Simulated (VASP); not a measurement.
# MgScAlO4 (R3m) in VASP: single point with r2SCAN

Aim: the single point of MgScAlO4 with r2SCAN.

Everything below comes from runs of VASP 6.6.1. Logs are shortened: lines on timing, memory, paths and dates and some standing lists are left out, and cuts for length are marked.

### 1 The cell of the first run

It takes space group R3m (No. 160, trigonal). The conventional cell has a = 3.269 Å, b = 3.269 Å, c = 25.070 Å, α = 90.00°, β = 90.00°, γ = 120.00°. Within 2.6 Å of Mg (site symmetry 3m) lie 5 O at 1.96 to 2.40 Å. Sc (site symmetry 3m) has 6 O at 2.15 Å within 2.8 Å. Al (site symmetry 3m) has 5 O at 1.86 to 1.89 Å within 2.5 Å. O (site symmetry 3m) has 3 Al at 1.89 Å and 1 Mg at 2.40 Å within 2.5 Å. Within 2.5 Å of O (site symmetry 3m) lie 1 Al at 1.88 Å and 3 Mg at 1.96 Å. O (site symmetry 3m) has 1 Mg at 2.01 Å and 3 Sc at 2.15 Å and 3 O at 2.80 Å within 2.8 Å. O (site symmetry 3m) has 1 Al at 1.86 Å and 3 Sc at 2.15 Å within 2.5 Å.

### 2 Single point, r2SCAN

Contents of POSCAR:

```
MgScAlO4
1.0
    1.6342874651      0.9435563079      8.3566713346
   -1.6342874651      0.9435563079      8.3566713346
    0.0000000000     -1.8871126159      8.3566713346
Mg Sc Al O
1 1 1 4
Direct
    0.7831530000      0.7831530000      0.7831530000
    0.9954016700      0.9954016700      0.9954016700
    0.2132843300      0.2132843300      0.2132843300
    0.8789923300      0.8789923300      0.8789923300
    0.1382220000      0.1382220000      0.1382220000
    0.7031193300      0.7031193300      0.7031193300
    0.2875240000      0.2875240000      0.2875240000
```

Contents of INCAR.step1:

```
ALGO = Normal
EDIFF = 1E-5
ENCUT = 920
GGA = PE
GGA_COMPAT = F
ISMEAR = 0
LASPH = T
LCHARG = F
LREAL = F
LWAVE = T
NBANDS = 33
NELM = 120
PREC = Accurate
SIGMA = 0.1
```

Contents of INCAR.step2:

```
ALGO = Normal
EDIFF = 1E-6
ENCUT = 920
GGA_COMPAT = F
ISIF = 2
ISMEAR = 0
ISTART = 1
LASPH = T
LCHARG = F
LMIXTAU = T
LREAL = F
LWAVE = F
METAGGA = R2SCAN
NBANDS = 33
NELM = 120
PREC = Accurate
SIGMA = 0.1
```

Contents of KPOINTS:

```
k-points
0
Gamma
  6 6 6
```

Potentials or basis: VASP PAW PBE potentials, release 64 (Mg_sv, Sc_sv, Al, O).

Run with:

```sh
cat potpaw_PBE.64/Mg_sv/POTCAR potpaw_PBE.64/Sc_sv/POTCAR potpaw_PBE.64/Al/POTCAR potpaw_PBE.64/O/POTCAR > POTCAR
cp INCAR.step1 INCAR
mpirun -np 1 vasp_std > vasp.out
cp INCAR.step2 INCAR
mpirun -np 1 vasp_std > vasp.out
```

OUTCAR:

```text
EDIFF = 1E-6
   ENCUT = 920
   ISIF = 2
   ISMEAR = 0
   ISTART = 1
   LASPH = T
   LREAL = F
   METAGGA = R2SCAN
   NELM = 120
   PREC = Accurate

 ion  position               nearest neighbor table
   1  0.783  0.783  0.783-   5 1.96   5 1.96   5 1.96   6 2.01
   2  0.995  0.995  0.995-   6 2.15   6 2.15   6 2.15   7 2.15   7 2.15   7 2.15
   3  0.213  0.213  0.213-   7 1.86   5 1.88   4 1.89   4 1.89   4 1.89
   4  0.879  0.879  0.879-   3 1.89   3 1.89   3 1.89
   5  0.138  0.138  0.138-   3 1.88   1 1.96   1 1.96   1 1.96
   6  0.703  0.703  0.703-   1 2.01   2 2.15   2 2.15   2 2.15
   7  0.288  0.288  0.288-   3 1.86   2 2.15   2 2.15   2 2.15

  LATTYP: Found a trigonal (rhomboedric) cell.
 ALAT       =     8.5670969307
 COS(alpha) =     0.9272187461

  Lattice vectors:

 A1 = (   1.6342874651,   0.9435563079,   8.3566713346)
 A2 = (  -1.6342874651,   0.9435563079,   8.3566713346)
 A3 = (   0.0000000000,  -1.8871126159,   8.3566713346)

Analysis of symmetry for initial positions (statically):
=====================================================================
 Subroutine PRICEL returns:
 Original cell was already a primitive cell.

 Routine SETGRP: Setting up the symmetry group for a
 trigonal (rhombohedral) supercell.

 Subroutine GETGRP returns: Found  6 space group operations
 (whereof  6 operations were pure point group operations)
 out of a pool of 12 trial point group operations.

The static configuration has the point symmetry C_3v.

Analysis of symmetry for dynamics (positions and initial velocities):
=====================================================================
 Subroutine PRICEL returns:
 Original cell was already a primitive cell.

 Routine SETGRP: Setting up the symmetry group for a
 trigonal (rhombohedral) supercell.

 Subroutine GETGRP returns: Found  6 space group operations
 (whereof  6 operations were pure point group operations)
 out of a pool of 12 trial point group operations.

The dynamic configuration has the point symmetry C_3v.

 Subroutine INISYM returns: Found  6 space group operations
 (whereof  6 operations are pure point group operations),
 and found     1 'primitive' translations

----------------------------------------------------------------------------------------

                                     Primitive cell

  volume of cell :      77.3180

[... 102 lines left out ...]
   IBRION =     -1    ionic relax: 0-MD 1-quasi-New 2-CG
   NFREE  =      0    steps in history (QN), initial steepest desc. (CG)
   ISIF   =      2    stress and relaxation
   ISYM   =      2    0-nonsym 1-usesym 2-fastsym
   POTIM  = 0.5000    time-step for ionic-motion
   TEBEG  =    0.0;   TEEND  =   0.0 temperature during run
   PSTRESS=    0.0 pullay stress
   NELECT =      48.0000    total number of electrons
   NUPDOWN=      -1.0000    fix difference up-down
   EMIN   =  10.00;   EMAX   =-10.00  energy-range for DOS
   EFERMI =   0.00;   METHOD = LEGACY
   ISMEAR =     0;   SIGMA  =   0.10  broadening in eV -4-tet -1-fermi 0-gaus
   EFERMI_NEDOS =   21; number of points for ismear=-14 and -15
   IALGO  =     38    algorithm
   IMIX   =      4    mixing-type and parameters
     AMIX     =   0.40;   BMIX     =  1.00
     AMIX_MAG =   1.60;   BMIX_MAG =  1.00
  volume/ion in A,a.u.               =      11.05        74.54
  Fermi-wavevector in a.u.,A,eV,Ry     =   1.396567  2.639128 26.536777  1.950398
  Thomas-Fermi vector in A             =   2.519908
   LORBIT       =      0    0 simple, 1 ext, 2 COOP (PROOUT), +10 PAW based schemes
   METAGGA = R2SCAN    functional components
   LHFCALC =     F    Hartree Fock is set to
   AEXX    =    0.0000 exact exchange contribution
   IVDW    =     0    specifies the selected vdW correction
   LEPSILON=     F    determine dielectric tensor
   LRPA    =     F    only Hartree local field effects (RPA)
 non-spin polarized calculation
 Gauss-broadening in eV      SIGMA  =   0.10
  energy-cutoff  :      920.00
  volume of cell :       77.32
 maximum number of plane-waves:      4927
 NGX is ok and might be reduce to    90
   NGX = 43   NGY = 43   NGZ = 43

 number of electron      47.9999998 magnetization

 Free energy of the ion-electron system (eV)
  ---------------------------------------------------
  ext. energy  EPLUGINS =         0.00000000
  ---------------------------------------------------
  free energy    TOTEN  =       -69.97897706 eV

  energy without entropy =      -69.97897706  energy(sigma->0) =      -69.97897706

 E-fermi :   3.0167     XC(G=0): -11.2649

 val. band max:        2.5668099134   @ k =   0.0000   0.0000   0.0000
 cond. band min:       7.5257883177   @ k =   0.0000   0.0000   0.0000
 fundamental gap:      4.9589784043
 Fermi energy:         3.0166594255

 k-point     1 :       0.0000    0.0000    0.0000
  band No.  band energies     occupation
      1     -71.9818      2.00000
      2     -46.5191      2.00000
      3     -37.1121      2.00000
      4     -37.0948      2.00000
      5     -37.0948      2.00000
      6     -24.3304      2.00000
[... 853 lines left out ...]
     32      13.8853      0.00000
     33      14.0417      0.00000

 [... further k-points ...]

------------------------ aborting loop because EDIFF is reached ----------------------------------------

  FORCE on cell =-STRESS in cart. coord.  units (eV):
  Direction    XX          YY          ZZ          XY          YZ          ZX
  --------------------------------------------------------------------------------------
  -------------------------------------------------------------------------------------
  Total       -1.8344147     -1.8344147     -2.0540301      0.0000000      0.0000000      0.0000000
  in kB      -38.0125722    -38.0125722    -42.5634219      0.0000000      0.0000000      0.0000000
  external PRESSURE =     -39.5295221 kB  Pullay stress =       0.0000000 kB

 VOLUME and BASIS-vectors are now :
 -----------------------------------------------------------------------------
  energy-cutoff  :      920.00
  volume of cell :       77.32
      direct lattice vectors                 reciprocal lattice vectors
     1.634287465  0.943556308  8.356671335     0.305943728  0.176636694  0.039888290
    -1.634287465  0.943556308  8.356671335    -0.305943728  0.176636694  0.039888290
     0.000000000 -1.887112616  8.356671335     0.000000000 -0.353273388  0.039888290

 POSITION                                       TOTAL-FORCE (eV/Angst)
 -----------------------------------------------------------------------------------
      0.00000     -0.00000     19.63366         0.000000      0.000000     -0.042757
      0.00000     -0.00000     24.95473         0.000000     -0.000000      0.013646
      0.00000     -0.00000      5.34704         0.000000      0.000000     -0.033145
      0.00000     -0.00000     22.03635         0.000000     -0.000000      0.004878
      0.00000     -0.00000      3.46523         0.000000     -0.000000      0.108530
      0.00000     -0.00000     17.62721         0.000000     -0.000000      0.046752
      0.00000     -0.00000      7.20823         0.000000      0.000000     -0.097905
 -----------------------------------------------------------------------------------
    total drift:                                0.000000      0.000000     -0.007980

  FREE ENERGIE OF THE ION-ELECTRON SYSTEM (eV)
  ---------------------------------------------------
  free  energy   TOTEN  =       -69.9789770643 eV

  energy  without entropy=      -69.9789770643  energy(sigma->0) =      -69.97897706
```

It took 79 min on 1 thread of AMD EPYC 9R45 (Zen 5), shared host; peak memory 1.7 GiB.

Results:

```
Free energy            : -69.9790 eV
Pressure               : -4.0 GPa
Largest force          : 0.109 eV/Å
Band gap on the k mesh : 4.96 eV
```

Forces on the atoms (eV/Å):
```
Mg   0.000  0.000 -0.043
Sc   0.000  0.000  0.014
Al   0.000  0.000 -0.033
O    0.000  0.000  0.005
O    0.000  0.000  0.109
O    0.000  0.000  0.047
O    0.000  0.000 -0.098
```

Stress tensor (GPa, compression positive):
```
-3.80  0.00  0.00
 0.00 -3.80  0.00
 0.00  0.00 -4.26
```

Levels at points of the mesh, in eV from the valence-band top:
| k point | band 21 | band 22 | band 23 | band 24 | band 25 | band 26 | band 27 | band 28 |
| --- | --- | --- | --- | --- | --- | --- | --- | --- |
| (0.00, 0.00, 0.00) | -0.87 | -0.23 | -0.23 | 0.00 | 4.96 | 5.46 | 5.46 | 6.06 |
| (0.50, 0.00, 0.00) | -1.22 | -1.04 | -0.68 | -0.23 | 5.04 | 6.15 | 6.55 | 7.74 |
| (0.50, 0.50, 0.00) | -0.94 | -0.92 | -0.86 | -0.43 | 5.05 | 6.18 | 6.55 | 7.65 |
| (0.50, 0.50, 0.50) | -0.85 | -0.58 | -0.24 | -0.24 | 5.46 | 5.46 | 5.46 | 6.07 |

Caveat: the cell stands under tension; the PAW data sets were made with another functional, which shifts forces and pressure a little.
